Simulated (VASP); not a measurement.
# SrCuO3 (Pm-3m) in VASP: further runs, part 2 of 2

VASP 6.6.1.

## (3) Single point, PBEsol

This run uses another cell than the first one, of 11.88 Å³/atom.

Contents of INCAR:

```
SYSTEM = SrCuO3
ALGO     = Normal         ! electronic algorithm
EDIFF    = 1E-6           ! SCF threshold, eV
ENCUT    = 520            ! plane-wave cutoff, eV
GGA      = PS             ! functional
ISIF     = 2              ! what is computed and relaxed
ISMEAR   = -1             ! smearing method
LASPH    = .TRUE.         ! aspherical terms in the spheres
LCHARG   = .FALSE.        ! write CHGCAR
LREAL    = .FALSE.        ! projectors in reciprocal space
LWAVE    = .FALSE.        ! write WAVECAR
NBANDS   = 28             ! bands
NELM     = 60             ! most SCF steps
PREC     = Accurate       ! precision mode
SIGMA    = 0.1            ! smearing width, eV
```

Contents of KPOINTS:

```
k-points
0
G
  6 6 6
  0 0 0
```

Contents of POSCAR:

```
SrCuO3
1.0
    3.9013367924      0.0000000000      0.0000000000
    0.0000000000      3.9013367924      0.0000000000
    0.0000000000      0.0000000000      3.9013367924
Sr Cu O
1 1 3
Direct
    0.5000000000      0.5000000000      0.5000000000
    0.0000000000      0.0000000000      0.0000000000
    0.5000000000      0.0000000000      0.0000000000
    0.0000000000      0.5000000000      0.0000000000
    0.0000000000      0.0000000000      0.5000000000
```

Potentials or basis: VASP PAW PBE potentials, release 64 (Sr_sv, Cu, O).

Started as:

```sh
$ cat potpaw_PBE.64/Sr_sv/POTCAR potpaw_PBE.64/Cu/POTCAR potpaw_PBE.64/O/POTCAR > POTCAR
$ mpirun -np 1 vasp_std > vasp.out
```

OUTCAR:

```text
SYSTEM = SrCuO3
   EDIFF = 1E-6
   ENCUT = 520
   GGA = PS
   ISIF = 2
   ISMEAR = -1
   LASPH = .TRUE.
   LREAL = .FALSE.
   NELM = 60
   PREC = Accurate

 ion  position               nearest neighbor table
   1  0.500  0.500  0.500-   3 2.76   4 2.76   5 2.76   3 2.76   4 2.76   3 2.76   5 2.76   3 2.76
                             4 2.76   5 2.76   4 2.76   5 2.76   2 3.38   2 3.38   2 3.38   2 3.38
   2  0.000  0.000  0.000-   3 1.95   4 1.95   5 1.95   5 1.95   4 1.95   3 1.95   1 3.38   1 3.38
                             1 3.38   1 3.38   1 3.38   1 3.38   1 3.38   1 3.38
   3  0.500  0.000  0.000-   2 1.95   2 1.95   1 2.76   1 2.76   1 2.76   1 2.76
   4  0.000  0.500  0.000-   2 1.95   2 1.95   1 2.76   1 2.76   1 2.76   1 2.76
   5  0.000  0.000  0.500-   2 1.95   2 1.95   1 2.76   1 2.76   1 2.76   1 2.76

  LATTYP: Found a simple cubic cell.
 ALAT       =     3.9013367924

  Lattice vectors:

 A1 = (   3.9013367924,   0.0000000000,   0.0000000000)
 A2 = (   0.0000000000,   3.9013367924,   0.0000000000)
 A3 = (   0.0000000000,   0.0000000000,   3.9013367924)

Analysis of symmetry for initial positions (statically):
=====================================================================
[... 176 lines left out ...]
 cond. band min:       2.6640455834   @ k =   0.5000   0.3333   0.3333
 fundamental gap:      0.0698778762
 Fermi energy:         2.6612508397

 k-point     1 :       0.0000    0.0000    0.0000
  band No.  band energies     occupation
      1     -29.4189      2.00000
      2     -14.9951      2.00000
      3     -13.4061      2.00000
      4     -13.4061      2.00000
      5     -11.4360      2.00000
      6     -11.4360      2.00000
[... 609 lines left out ...]
     27      13.5431      0.00000
     28      16.7401      0.00000

------------------------ aborting loop because EDIFF is reached ----------------------------------------

  FORCE on cell =-STRESS in cart. coord.  units (eV):
  Direction    XX          YY          ZZ          XY          YZ          ZX
  --------------------------------------------------------------------------------------
  -------------------------------------------------------------------------------------
  Total       -2.6795923     -2.6795923     -2.6795923      0.0000000     -0.0000000     -0.0000000
  in kB      -72.3001136    -72.3001136    -72.3001136      0.0000000     -0.0000000     -0.0000000
  external PRESSURE =     -72.3001136 kB  Pullay stress =       0.0000000 kB

 VOLUME and BASIS-vectors are now :
 -----------------------------------------------------------------------------
  energy-cutoff  :      520.00
  volume of cell :       59.38
      direct lattice vectors                 reciprocal lattice vectors
     3.901336792  0.000000000  0.000000000     0.256322397  0.000000000  0.000000000
     0.000000000  3.901336792  0.000000000     0.000000000  0.256322397  0.000000000
     0.000000000  0.000000000  3.901336792     0.000000000  0.000000000  0.256322397

 POSITION                                       TOTAL-FORCE (eV/Angst)
 -----------------------------------------------------------------------------------
      1.95067      1.95067      1.95067         0.000000      0.000000      0.000000
      0.00000      0.00000      0.00000         0.000000      0.000000      0.000000
      1.95067      0.00000      0.00000         0.000000      0.000000      0.000000
      0.00000      1.95067      0.00000         0.000000      0.000000      0.000000
      0.00000      0.00000      1.95067         0.000000      0.000000      0.000000
 -----------------------------------------------------------------------------------
    total drift:                                0.000000     -0.000000      0.000000

  FREE ENERGIE OF THE ION-ELECTRON SYSTEM (eV)
  ---------------------------------------------------
  free  energy   TOTEN  =       -28.7204200160 eV

  energy  without entropy=      -28.5789167390  energy(sigma->0) =      -28.64966838
```

OSZICAR:

```text
N       E                     dE             d eps       ncg     rms          rms(c)
DAV:   1     0.370905056535E+03    0.37091E+03   -0.19567E+04  1144   0.165E+03
DAV:   2     0.454487481472E+01   -0.36636E+03   -0.34495E+03  1236   0.427E+02
DAV:   3    -0.393886377204E+02   -0.43934E+02   -0.42442E+02  1580   0.141E+02
[... 13 lines left out ...]
DAV:  17    -0.287204376520E+02    0.97970E-03   -0.24530E-03  1456   0.157E+00    0.469E-02
DAV:  18    -0.287204498956E+02   -0.12244E-04   -0.40756E-04  1700   0.393E-01    0.552E-02
DAV:  19    -0.287204221451E+02    0.27751E-04   -0.11085E-04  1532   0.303E-01    0.168E-02
DAV:  20    -0.287204231112E+02   -0.96610E-06   -0.25956E-05  1388   0.150E-01    0.191E-02
DAV:  21    -0.287204202579E+02    0.28533E-05   -0.20149E-06   676   0.351E-02    0.956E-03
DAV:  22    -0.287204200160E+02    0.24186E-06   -0.77228E-07   672   0.911E-03
   1 F= -.28720420E+02 E0= -.28649668E+02  d E =-.141503E+00
```

stdout:

```text
POSCAR found type information on POSCAR SrCuO
 POSCAR found :  3 types and       5 ions
 scaLAPACK will be used
 -----------------------------------------------------------------------------
|                                                                             |
|                                                                             |
|     You enforced a specific xc type in the INCAR file but a different       |
|     I HOPE YOU KNOW WHAT YOU ARE DOING!                                     |
|                                                                             |
 -----------------------------------------------------------------------------

 LDA part: xc-table for (Slater+PW92), standard interpolation
 POSCAR, INCAR and KPOINTS ok, starting setup
 FFT: planning ... GRIDC
 FFT: planning ... GRID_SOFT
 FFT: planning ... GRID
 WAVECAR not read
 entering main loop
```

Run time: 47 s. Hardware: 1 thread of Intel Xeon Platinum 8259CL at 2.50GHz (Skylake/Cascade Lake), shared host; peak memory 0.19 GiB.

What came out:

| Quantity | Value |
| --- | --- |
| Free energy | -28.7204 eV |
| Pressure | -7.2 GPa |
| Band gap on the k mesh | zero (an odd number of electrons rules out a gap without spin polarisation) |

Levels at points of the mesh, in eV from the Fermi level:
```
           k point  band 16  band 17  band 18  band 19  band 20  band 21  band 22  band 23
(0.00, 0.00, 0.00)    -0.92    -0.92    -0.92    -0.35    -0.35    -0.35     5.89     5.89
(0.50, 0.00, 0.00)    -1.69    -0.83    -0.83    -0.38    -0.38    -0.07     7.70     7.86
(0.50, 0.50, 0.00)    -1.36    -1.24    -0.70    -0.70     0.08     2.10     8.39     8.64
(0.50, 0.50, 0.50)    -0.78     0.17     0.17     0.17     2.11     2.11     7.33     7.33
```

Caveat: the cell stands under tension; the PAW data sets were made with another functional, which shifts forces and pressure a little; an odd number of electrons without spin polarisation forces a metal; a magnetic or distorted state may lie lower; semilocal functionals often make such compounds metallic where correlation or magnetic order opens a gap, which also shifts bond lengths.

## (4) Single point, PBEsol

This run uses another cell than the first one, of 12.16 Å³/atom.

Contents of INCAR:

```
SYSTEM = SrCuO3
  ALGO = Normal
  EDIFF = 1E-6
  ENCUT = 520
  GGA = PS
  ISIF = 2
  ISMEAR = -1
  LASPH = .True.
  LCHARG = .False.
  LREAL = .False.
  LWAVE = .False.
  NBANDS = 28
  NELM = 80
  PREC = Accurate
  SIGMA = 0.1
```

Contents of KPOINTS:

```
k-points
0
Gamma
  6 6 6
  0 0 0
```

Edit POSCAR of step 3 so:

```diff
@@ -2,5 +2,5 @@
 1.0
-    3.9013367924      0.0000000000      0.0000000000
-    0.0000000000      3.9013367924      0.0000000000
-    0.0000000000      0.0000000000      3.9013367924
+    3.9320572446      0.0000000000      0.0000000000
+    0.0000000000      3.9320572446      0.0000000000
+    0.0000000000      0.0000000000      3.9320572446
 Sr Cu O
```

Potentials or basis: VASP PAW PBE potentials, release 64 (Sr_sv, Cu, O).

Started as:

```sh
$ cat potpaw_PBE.64/Sr_sv/POTCAR potpaw_PBE.64/Cu/POTCAR potpaw_PBE.64/O/POTCAR > POTCAR
$ mpirun -np 1 vasp_std > vasp.out
```

OUTCAR:

```text
SYSTEM = SrCuO3
   EDIFF = 1E-6
   ENCUT = 520
   GGA = PS
   ISIF = 2
   ISMEAR = -1
   LASPH = .True.
   LREAL = .False.
   NELM = 80
   PREC = Accurate

 ion  position               nearest neighbor table
   1  0.500  0.500  0.500-   3 2.78   4 2.78   5 2.78   3 2.78   4 2.78   3 2.78   5 2.78   3 2.78
                             4 2.78   5 2.78   4 2.78   5 2.78   2 3.41   2 3.41   2 3.41   2 3.41
   2  0.000  0.000  0.000-   3 1.97   4 1.97   5 1.97   5 1.97   4 1.97   3 1.97   1 3.41   1 3.41
                             1 3.41   1 3.41   1 3.41   1 3.41   1 3.41   1 3.41
[... 820 lines left out ...]
  -------------------------------------------------------------------------------------
  Total       -3.5510882     -3.5510882     -3.5510882     -0.0000000      0.0000000     -0.0000000
  in kB      -93.5863587    -93.5863587    -93.5863587     -0.0000000      0.0000000     -0.0000000
  external PRESSURE =     -93.5863587 kB  Pullay stress =       0.0000000 kB

 VOLUME and BASIS-vectors are now :
 -----------------------------------------------------------------------------
  energy-cutoff  :      520.00
  volume of cell :       60.79
      direct lattice vectors                 reciprocal lattice vectors
     3.932057245  0.000000000  0.000000000     0.254319797  0.000000000  0.000000000
     0.000000000  3.932057245  0.000000000     0.000000000  0.254319797  0.000000000
     0.000000000  0.000000000  3.932057245     0.000000000  0.000000000  0.254319797

 POSITION                                       TOTAL-FORCE (eV/Angst)
 -----------------------------------------------------------------------------------
      1.96603      1.96603      1.96603         0.000000      0.000000      0.000000
      0.00000      0.00000      0.00000         0.000000      0.000000      0.000000
      1.96603      0.00000      0.00000         0.000000      0.000000      0.000000
      0.00000      1.96603      0.00000         0.000000      0.000000      0.000000
      0.00000      0.00000      1.96603         0.000000      0.000000      0.000000
 -----------------------------------------------------------------------------------
    total drift:                                0.000000     -0.000000      0.000000

  FREE ENERGIE OF THE ION-ELECTRON SYSTEM (eV)
  ---------------------------------------------------
  free  energy   TOTEN  =       -28.6492525517 eV

  energy  without entropy=      -28.5025291451  energy(sigma->0) =      -28.57589085
```

OSZICAR:

```text
N       E                     dE             d eps       ncg     rms          rms(c)
DAV:   1     0.369238940327E+03    0.36924E+03   -0.19316E+04  1152   0.165E+03
DAV:   2     0.431728592007E+01   -0.36492E+03   -0.34254E+03  1180   0.415E+02
DAV:   3    -0.392053890404E+02   -0.43523E+02   -0.42282E+02  1576   0.141E+02
DAV:   4    -0.413296291878E+02   -0.21242E+01   -0.21097E+01  1804   0.263E+01
[... 12 lines left out ...]
DAV:  17    -0.286493066023E+02    0.92161E-03   -0.26873E-03  1396   0.164E+00    0.652E-02
DAV:  18    -0.286492938163E+02    0.12786E-04   -0.38010E-04  1668   0.500E-01    0.646E-02
DAV:  19    -0.286492673346E+02    0.26482E-04   -0.21768E-04  1508   0.431E-01    0.383E-02
DAV:  20    -0.286492532116E+02    0.14123E-04   -0.46709E-05  1568   0.189E-01    0.636E-03
DAV:  21    -0.286492525517E+02    0.65995E-06   -0.30234E-06   904   0.315E-02
   1 F= -.28649253E+02 E0= -.28575891E+02  d E =-.146723E+00
```

stdout:

```text
POSCAR found type information on POSCAR SrCuO
 POSCAR found :  3 types and       5 ions
 scaLAPACK will be used
 -----------------------------------------------------------------------------
|                                                                             |
|                                                                             |
|     You enforced a specific xc type in the INCAR file but a different       |
|     I HOPE YOU KNOW WHAT YOU ARE DOING!                                     |
|                                                                             |
 -----------------------------------------------------------------------------

 LDA part: xc-table for (Slater+PW92), standard interpolation
 POSCAR, INCAR and KPOINTS ok, starting setup
 FFT: planning ... GRIDC
 FFT: planning ... GRID_SOFT
 FFT: planning ... GRID
 WAVECAR not read
 entering main loop
```

Wall time 46 s (1 thread of Intel Xeon Platinum 8259CL at 2.50GHz (Skylake/Cascade Lake), shared host); peak memory 0.19 GiB.

What came out:

* Free energy: -28.6493 eV
* Pressure: -9.4 GPa
* Band gap on the k mesh: zero (an odd number of electrons rules out a gap without spin polarisation)

Caveat: the cell stands under tension; the PAW data sets were made with another functional, which shifts forces and pressure a little; an odd number of electrons without spin polarisation forces a metal; a magnetic or distorted state may lie lower; semilocal functionals often make such compounds metallic where correlation or magnetic order opens a gap, which also shifts bond lengths.

## (5) Single point, PBEsol

This run uses another cell than the first one, of 12.44 Å³/atom.

Contents of INCAR:

```
PREC = Accurate
ENCUT = 520
EDIFF = 1E-7
ISMEAR = -1
SIGMA = 0.1
LREAL = False
LASPH = True
NELM = 80
ALGO = Normal
ISIF = 2
LWAVE = False
LCHARG = False
GGA = PS
NBANDS = 28
```

Contents of KPOINTS:

```
Automatic mesh
0
Gamma
  6 6 6
```

Edit POSCAR of step 4 so:

```diff
@@ -2,5 +2,5 @@
 1.0
-    3.9320572446      0.0000000000      0.0000000000
-    0.0000000000      3.9320572446      0.0000000000
-    0.0000000000      0.0000000000      3.9320572446
+    3.9623050274      0.0000000000      0.0000000000
+    0.0000000000      3.9623050274      0.0000000000
+    0.0000000000      0.0000000000      3.9623050274
 Sr Cu O
```

Started as:

```sh
$ cat potpaw_PBE.64/Sr_sv/POTCAR potpaw_PBE.64/Cu/POTCAR potpaw_PBE.64/O/POTCAR > POTCAR
$ mpirun -np 1 vasp_std > vasp.out
```

Wall time 53 s (1 thread of Intel Xeon Platinum 8259CL at 2.50GHz (Skylake/Cascade Lake), shared host); peak memory 0.19 GiB.

Results (log left out):

```yaml
Free_energy: -28.5581 eV
Pressure: -11.6 GPa
Band_gap_on_the_k_mesh: zero (an odd number of electrons rules out a gap without spin polarisation)
```

Levels at points of the mesh, in eV from the Fermi level:
```csv
k point,band 16,band 17,band 18,band 19,band 20,band 21,band 22,band 23
"(0.00, 0.00, 0.00)",-0.84,-0.84,-0.84,-0.34,-0.34,-0.34,5.67,5.84
"(0.50, 0.00, 0.00)",-1.55,-0.76,-0.76,-0.36,-0.36,-0.13,7.54,7.62
"(0.50, 0.50, 0.00)",-1.31,-1.17,-0.65,-0.65,0.09,1.97,8.15,8.43
"(0.50, 0.50, 0.50)",-0.77,0.17,0.17,0.17,1.98,1.98,7.15,7.15
```

Caveat: the cell stands under tension; the PAW data sets were made with another functional, which shifts forces and pressure a little; an odd number of electrons without spin polarisation forces a metal; a magnetic or distorted state may lie lower; semilocal functionals often make such compounds metallic where correlation or magnetic order opens a gap, which also shifts bond lengths.

## (6) The runs side by side

| cell | gap on the mesh (eV) | pressure (GPa) |
| --- | --- | --- |
| a = 3.870 Å, 5 atoms | none | -4.4 |
| a = 3.901 Å, 5 atoms | none | -7.2 |
| a = 3.932 Å, 5 atoms | none | -9.4 |
| a = 3.962 Å, 5 atoms | none | -11.6 |

Alike in all rows: task single point; level PBEsol; potentials or basis VASP PAW PBE potentials, release 64 (Sr_sv, Cu, O); no spin polarisation; k mesh 6 × 6 × 6; cutoff (eV) 520; smearing fermi-dirac 0.1 eV.

Caveats: the cell stands under tension; the PAW data sets were made with another functional, which shifts forces and pressure a little; an odd number of electrons without spin polarisation forces a metal; a magnetic or distorted state may lie lower; semilocal functionals often make such compounds metallic where correlation or magnetic order opens a gap, which also shifts bond lengths.

Absolute energies hang on the potentials; compare differences alone.
